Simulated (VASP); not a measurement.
# K3Nb3B2O12 (P-62m) in VASP: electric field gradients with r2SCAN

Aim: the electric field gradients of K3Nb3B2O12 with r2SCAN.

All numbers are computed with VASP 6.6.1; they aren't measurements. Logs are shortened: lines on timing, memory, paths and dates and some standing lists are left out, and cuts for length are marked.

## Step 1: The cell of the first run

Symmetry: P-62m, No. 189, hexagonal system. The conventional cell has a = 8.779 Å, b = 8.779 Å, c = 3.983 Å, α = 90.00°, β = 90.00°, γ = 120.00°. Within 3.7 Å of K (site symmetry m2m) lie 13 O at 2.79 to 3.17 Å and 4 B at 3.33 Å and 6 Nb at 3.66 to 3.68 Å. Within 2.6 Å of Nb (site symmetry m2m) lie 6 O at 1.94 to 2.02 Å. Within 1.8 Å of B (site symmetry -6) lie 3 O at 1.37 Å. O (site symmetry m) has 1 B at 1.37 Å within 1.8 Å. O (site symmetry m2m) has 2 Nb at 2.00 Å within 2.6 Å. Within 2.6 Å of O (site symmetry m2m) lie 2 Nb at 1.94 Å.

## Step 2: Electric field gradients, r2SCAN

File POSCAR:

```
K3Nb3B2O12
1.0
    8.7790000000      0.0000000000      0.0000000000
   -4.3895000000      7.6028370198      0.0000000000
    0.0000000000      0.0000000000      3.9830000000
K Nb B O
3 3 2 12
Direct
    0.4029362432      0.0000000000      0.5000000000
    0.5970637568      0.5970637568      0.5000000000
    0.0000000000      0.4029362432      0.5000000000
    0.7530690017      0.0000000000      0.0000000000
    0.2469309983      0.2469309983      0.0000000000
    0.0000000000      0.7530690017      0.0000000000
    0.6666666667      0.3333333333      0.0000000000
    0.3333333333      0.6666666667      0.0000000000
    0.5039322620      0.3179187176      0.0000000000
    0.8139864556      0.4960677380      0.0000000000
    0.6820812824      0.1860135444      0.0000000000
    0.3179187176      0.5039322620      0.0000000000
    0.4960677380      0.8139864556      0.0000000000
    0.1860135444      0.6820812824      0.0000000000
    0.7392196723      0.0000000000      0.5000000000
    0.2607803277      0.2607803277      0.5000000000
    0.0000000000      0.7392196723      0.5000000000
    0.1808984703      0.0000000000      0.0000000000
    0.8191015297      0.8191015297      0.0000000000
    0.0000000000      0.1808984703      0.0000000000
```

File INCAR.step1:

```
  ALGO = Normal
  EDIFF = 1E-4
  ENCUT = 520
  GGA = PE
  ISMEAR = -1
  LASPH = True
  LCHARG = False
  LREAL = Auto
  LWAVE = True
  NBANDS = 88
  NELM = 100
  PREC = Accurate
  SIGMA = 0.02
```

File INCAR.step2:

```
  ALGO = Normal
  EDIFF = 1E-8
  ENCUT = 520
  ISIF = 2
  ISMEAR = -1
  ISTART = 1
  LASPH = True
  LCHARG = False
  LEFG = True
  LMIXTAU = True
  LREAL = Auto
  LWAVE = False
  METAGGA = R2SCAN
  NBANDS = 88
  NELM = 100
  PREC = Accurate
  SIGMA = 0.02
```

File KPOINTS:

```
k-points
0
Gamma
  3 3 5
```

Potentials or basis: VASP PAW PBE potentials, release 64 (K_sv, Nb_sv, B, O).

On the command line:

```
$ cat potpaw_PBE.64/K_sv/POTCAR potpaw_PBE.64/Nb_sv/POTCAR potpaw_PBE.64/B/POTCAR potpaw_PBE.64/O/POTCAR > POTCAR
$ cp INCAR.step1 INCAR
$ mpirun -np 1 vasp_std > vasp.out
$ cp INCAR.step2 INCAR
$ mpirun -np 1 vasp_std > vasp.out
```

OUTCAR:

```text
EDIFF = 1E-8
   ENCUT = 520
   ISIF = 2
   ISMEAR = -1
   ISTART = 1
   LASPH = True
   LREAL = Auto
   METAGGA = R2SCAN
   NELM = 100
   PREC = Accurate

 ion  position               nearest neighbor table
   1  0.403  0.000  0.500-  18 2.79  18 2.79
   2  0.597  0.597  0.500-  19 2.79  19 2.79
   3  0.000  0.403  0.500-  20 2.79  20 2.79
   4  0.753  0.000  0.000-  19 1.94  20 1.94  15 2.00  15 2.00  11 2.02  13 2.02
   5  0.247  0.247  0.000-  18 1.94  20 1.94  16 2.00  16 2.00  12 2.02   9 2.02
   6  0.000  0.753  0.000-  18 1.94  19 1.94  17 2.00  17 2.00  10 2.02  14 2.02
   7  0.667  0.333  0.000-  11 1.37  10 1.37   9 1.37
   8  0.333  0.667  0.000-  14 1.37  13 1.37  12 1.37
   9  0.504  0.318  0.000-   7 1.37   5 2.02
  10  0.814  0.496  0.000-   7 1.37   6 2.02
  11  0.682  0.186  0.000-   7 1.37   4 2.02
  12  0.318  0.504  0.000-   8 1.37   5 2.02
  13  0.496  0.814  0.000-   8 1.37   4 2.02
  14  0.186  0.682  0.000-   8 1.37   6 2.02
  15  0.739  0.000  0.500-   4 2.00   4 2.00
  16  0.261  0.261  0.500-   5 2.00   5 2.00
  17  0.000  0.739  0.500-   6 2.00   6 2.00
  18  0.181  0.000  0.000-   5 1.94   6 1.94   1 2.79   1 2.79
  19  0.819  0.819  0.000-   4 1.94   6 1.94   2 2.79   2 2.79
  20  0.000  0.181  0.000-   4 1.94   5 1.94   3 2.79   3 2.79

  LATTYP: Found a hexagonal cell.
 ALAT       =     8.7790000000
 C/A-ratio  =     0.4536963208

  Lattice vectors:

 A1 = (   8.7790000000,   0.0000000000,   0.0000000000)
 A2 = (  -4.3895000000,   7.6028370198,   0.0000000000)
 A3 = (   0.0000000000,   0.0000000000,   3.9830000000)

Analysis of symmetry for initial positions (statically):
=====================================================================
 Subroutine PRICEL returns:
 Original cell was already a primitive cell.

 Routine SETGRP: Setting up the symmetry group for a
 hexagonal supercell.

 Subroutine GETGRP returns: Found 12 space group operations
 (whereof 12 operations were pure point group operations)
 out of a pool of 24 trial point group operations.

The static configuration has the point symmetry D_3h.

Analysis of symmetry for dynamics (positions and initial velocities):
=====================================================================
 Subroutine PRICEL returns:
 Original cell was already a primitive cell.

 Routine SETGRP: Setting up the symmetry group for a
 hexagonal supercell.

 Subroutine GETGRP returns: Found 12 space group operations
 (whereof 12 operations were pure point group operations)
 out of a pool of 24 trial point group operations.

The dynamic configuration has the point symmetry D_3h.

 Subroutine INISYM returns: Found 12 space group operations
 (whereof 12 operations are pure point group operations),
 and found     1 'primitive' translations

----------------------------------------------------------------------------------------

                                     Primitive cell

  volume of cell :     265.8466

  direct lattice vectors                    reciprocal lattice vectors
     8.779000000  0.000000000  0.000000000     0.113908190  0.065764924  0.000000000
    -4.389500000  7.602837020  0.000000000     0.000000000  0.131529848  0.000000000
     0.000000000  0.000000000  3.983000000     0.000000000  0.000000000  0.251067035

  length of vectors
     8.779000000  8.779000000  3.983000000     0.131529848  0.131529848  0.251067035

  position of ions in fractional coordinates (direct lattice)
     0.402936243  0.000000000  0.500000000
     0.597063757  0.597063757  0.500000000
     1.000000000  0.402936243  0.500000000
     0.753069002  0.000000000  0.000000000
     0.246930998  0.246930998  0.000000000
     1.000000000  0.753069002  0.000000000
[... 12 lines left out ...]
     0.819101530  0.819101530  0.000000000
     1.000000000  0.180898470  0.000000000

  ion indices of the primitive-cell ions
   primitive index   ion index
                 1           1
                 2           2
                 3           3
[... 78 lines left out ...]
   NFREE  =      0    steps in history (QN), initial steepest desc. (CG)
   ISIF   =      2    stress and relaxation
   ISYM   =      2    0-nonsym 1-usesym 2-fastsym
   POTIM  = 0.5000    time-step for ionic-motion
   TEBEG  =    0.0;   TEEND  =   0.0 temperature during run
   PSTRESS=    0.0 pullay stress
   NELECT =     144.0000    total number of electrons
   NUPDOWN=      -1.0000    fix difference up-down
   EMIN   =  10.00;   EMAX   =-10.00  energy-range for DOS
   EFERMI =   0.00;   METHOD = LEGACY
   ISMEAR =    -1;   SIGMA  =   0.02  broadening in eV -4-tet -1-fermi 0-gaus
   EFERMI_NEDOS =   21; number of points for ismear=-14 and -15
   IALGO  =     38    algorithm
   IMIX   =      4    mixing-type and parameters
     AMIX     =   0.40;   BMIX     =  1.00
     AMIX_MAG =   1.60;   BMIX_MAG =  1.00
  volume/ion in A,a.u.               =      13.29        89.70
  Fermi-wavevector in a.u.,A,eV,Ry     =   1.334500  2.521840 24.230491  1.780891
  Thomas-Fermi vector in A             =   2.463277
   LORBIT       =      0    0 simple, 1 ext, 2 COOP (PROOUT), +10 PAW based schemes
   METAGGA = R2SCAN    functional components
   LHFCALC =     F    Hartree Fock is set to
   AEXX    =    0.0000 exact exchange contribution
   IVDW    =     0    specifies the selected vdW correction
   LEPSILON=     F    determine dielectric tensor
   LRPA    =     F    only Hartree local field effects (RPA)
 non-spin polarized calculation
  energy-cutoff  :      520.00
  volume of cell :      265.85
 maximum number of plane-waves:      7185
 NGX is ok and might be reduce to    70
   NGX = 33   NGY = 33   NGZ = 15

 number of electron     143.9999952 magnetization

 Free energy of the ion-electron system (eV)
  ---------------------------------------------------
  ext. energy  EPLUGINS =         0.00000000
  ---------------------------------------------------
  free energy    TOTEN  =      -234.17079574 eV

  energy without entropy =     -234.17079574  energy(sigma->0) =     -234.17079574

 E-fermi :   2.1311     XC(G=0): -10.5496

 val. band max:        1.5851452734   @ k =   0.0000   0.0000   0.4000
 cond. band min:       4.0653143978   @ k =   0.0000   0.0000   0.0000
 fundamental gap:      2.4801691244
 Fermi energy:         2.1310552835

 k-point     1 :       0.0000    0.0000    0.0000
  band No.  band energies     occupation
      1     -54.9639      2.00000
      2     -54.9591      2.00000
      3     -54.9591      2.00000
      4     -30.4639      2.00000
      5     -30.4490      2.00000
      6     -30.4490      2.00000
[... 772 lines left out ...]
     83       9.0941      0.00000
     84       9.3474      0.00000
 [bands above 84 left out]

------------------------ aborting loop because EDIFF is reached ----------------------------------------

  FORCE on cell =-STRESS in cart. coord.  units (eV):
  Direction    XX          YY          ZZ          XY          YZ          ZX
  --------------------------------------------------------------------------------------
  -------------------------------------------------------------------------------------
  Total        1.1728809      1.1728809     -9.4593870      0.0000000      0.0000000      0.0000000
  in kB        7.0686009      7.0686009    -57.0088839      0.0000000      0.0000000      0.0000000
  external PRESSURE =     -14.2905607 kB  Pullay stress =       0.0000000 kB

 VOLUME and BASIS-vectors are now :
 -----------------------------------------------------------------------------
  energy-cutoff  :      520.00
  volume of cell :      265.85
      direct lattice vectors                 reciprocal lattice vectors
     8.779000000  0.000000000  0.000000000     0.113908190  0.065764924  0.000000000
    -4.389500000  7.602837020  0.000000000     0.000000000  0.131529848  0.000000000
     0.000000000  0.000000000  3.983000000     0.000000000  0.000000000  0.251067035

 POSITION                                       TOTAL-FORCE (eV/Angst)
 -----------------------------------------------------------------------------------
      3.53738      0.00000      1.99150        -0.009524     -0.000000      0.000000
      2.62081      4.53938      1.99150         0.004762      0.008248      0.000000
     -1.76869      3.06346      1.99150         0.004762     -0.008248      0.000000
      6.61119      0.00000      0.00000         0.081131     -0.000000      0.000000
      1.08390      1.87738      0.00000        -0.040565     -0.070261      0.000000
     -3.30560      5.72546      0.00000        -0.040565      0.070261      0.000000
[... 12 lines left out ...]
      3.59545      6.22750      0.00000         0.021799      0.037757      0.000000
     -0.79405      1.37534      0.00000         0.021799     -0.037757     -0.000000
 -----------------------------------------------------------------------------------
    total drift:                               -0.000004     -0.000006     -0.000000

  FREE ENERGIE OF THE ION-ELECTRON SYSTEM (eV)
  ---------------------------------------------------
  free  energy   TOTEN  =      -234.1707957398 eV

  energy  without entropy=     -234.1707957398  energy(sigma->0) =     -234.17079574

 Electric field gradients (V/A^2)
---------------------------------------------------------------------
 ion       V_xx      V_yy      V_zz      V_xy      V_xz      V_yz
---------------------------------------------------------------------
   1     -14.117    19.849    -5.732     0.000    -0.000    -0.000
   2      11.357    -5.625    -5.732   -14.707     0.000    -0.000
   3      11.357    -5.625    -5.732    14.708    -0.000    -0.000
   4      -1.646     4.373    -2.727     0.001    -0.000     0.000
   5       2.868    -0.142    -2.725    -2.607    -0.000     0.000
   6       2.867    -0.141    -2.727     2.607    -0.000    -0.000
[... 12 lines left out ...]
  19       6.875    -1.740    -5.135    -7.460    -0.000    -0.000
  20       6.875    -1.738    -5.137     7.462    -0.000    -0.000
---------------------------------------------------------------------

 Electric field gradients after diagonalization (V/A^2)
 (convention: |V_zz| > |V_xx| > |V_yy|)
----------------------------------------------------------------------
 ion       V_xx      V_yy      V_zz     asymmetry (V_yy - V_xx)/ V_zz
----------------------------------------------------------------------
   1     -14.117    -5.732    19.849       0.422
   2     -14.117    -5.732    19.848       0.422
   3     -14.117    -5.732    19.849       0.422
   4      -2.727    -1.646     4.373       0.247
   5      -2.725    -1.647     4.373       0.247
   6      -2.727    -1.646     4.373       0.247
[... 12 lines left out ...]
  19      -6.047    -5.135    11.182       0.082
  20      -6.047    -5.137    11.184       0.081
----------------------------------------------------------------------

           NMR quadrupolar parameters

 Cq : quadrupolar parameter    Cq=e*Q*V_zz/h
 eta: asymmetry parameters     (V_yy - V_xx)/ V_zz
 Q  : nuclear electric quadrupole moment in mb (millibarn)
----------------------------------------------------------------------
 ion       Cq(MHz)       eta       Q (mb)
----------------------------------------------------------------------
   1       0.048       0.422       1.000
   2       0.048       0.422       1.000
   3       0.048       0.422       1.000
   4       0.011       0.247       1.000
   5       0.011       0.247       1.000
   6       0.011       0.247       1.000
[... 12 lines left out ...]
  19       0.027       0.082       1.000
  20       0.027       0.081       1.000
----------------------------------------------------------------------
```

It took 31 min on 1 thread of Intel Xeon Platinum 8259CL at 2.50GHz (Skylake/Cascade Lake), shared host; peak memory 0.49 GiB.

Results:

```
Free energy                             : -234.1708 eV
Pressure                                : -1.4 GPa
Largest force                           : 0.081 eV/Å
Band gap on the k mesh                  : 2.48 eV (least direct gap 2.58 eV)
Largest electric field gradient by atom : K +19.8; Nb +4.4; B +32.5; O +57.9, +14.8, +11.2 (each value once) V/Å²
```

Forces on the atoms (eV/Å):
```
K   -0.010  0.000  0.000
K    0.005  0.008  0.000
K    0.005 -0.008  0.000
Nb   0.081  0.000  0.000
Nb  -0.041 -0.070  0.000
Nb  -0.041  0.070  0.000
B    0.000  0.000  0.000
B    0.000  0.000  0.000
O    0.062 -0.023  0.000
O   -0.051 -0.042  0.000
O   -0.011  0.065  0.000
O   -0.051  0.042  0.000
O   -0.011 -0.065  0.000
O    0.062  0.023  0.000
O   -0.002  0.000  0.000
O    0.001  0.001  0.000
O    0.001 -0.001  0.000
O   -0.044  0.000  0.000
O    0.022  0.038  0.000
O    0.022 -0.038  0.000
```

Levels at points of the mesh, in eV from the valence-band top:
```
           k point  band 69  band 70  band 71  band 72  band 73  band 74  band 75  band 76
(0.00, 0.00, 0.00)    -0.72    -0.69    -0.69    -0.10     2.48     3.05     3.05     3.62
```

Electric field gradients, principal values (V/Å²):
| atom | least | middle | greatest (by size) |
| --- | --- | --- | --- |
| 1 K | -5.732 | -14.117 | 19.849 |
| 2 K | -5.732 | -14.117 | 19.848 |
| 3 K | -5.732 | -14.117 | 19.849 |
| 4 Nb | -1.646 | -2.727 | 4.373 |
| 5 Nb | -1.647 | -2.725 | 4.373 |
| 6 Nb | -1.646 | -2.727 | 4.373 |
| 7 B | -16.231 | -16.232 | 32.463 |
| 8 B | -16.231 | -16.232 | 32.463 |
| 9 O | -2.409 | -55.500 | 57.909 |
| 10 O | -2.410 | -55.500 | 57.911 |
| 11 O | -2.410 | -55.499 | 57.910 |
| 12 O | -2.409 | -55.500 | 57.909 |
| 13 O | -2.410 | -55.500 | 57.911 |
| 14 O | -2.410 | -55.499 | 57.910 |
| 15 O | -2.235 | -12.604 | 14.839 |
| 16 O | -2.237 | -12.605 | 14.841 |
| 17 O | -2.235 | -12.604 | 14.839 |
| 18 O | -5.137 | -6.047 | 11.184 |
| 19 O | -5.135 | -6.047 | 11.182 |
| 20 O | -5.137 | -6.047 | 11.184 |

Caveat: the stress differs along the axes, from -6 to 1 GPa; without QUAD_EFG the Cq values of the log hold for a quadrupole moment of 1 mb, not for the nuclei; the PAW data sets were made with another functional, which shifts forces and pressure a little. A k mesh can miss the band edges.
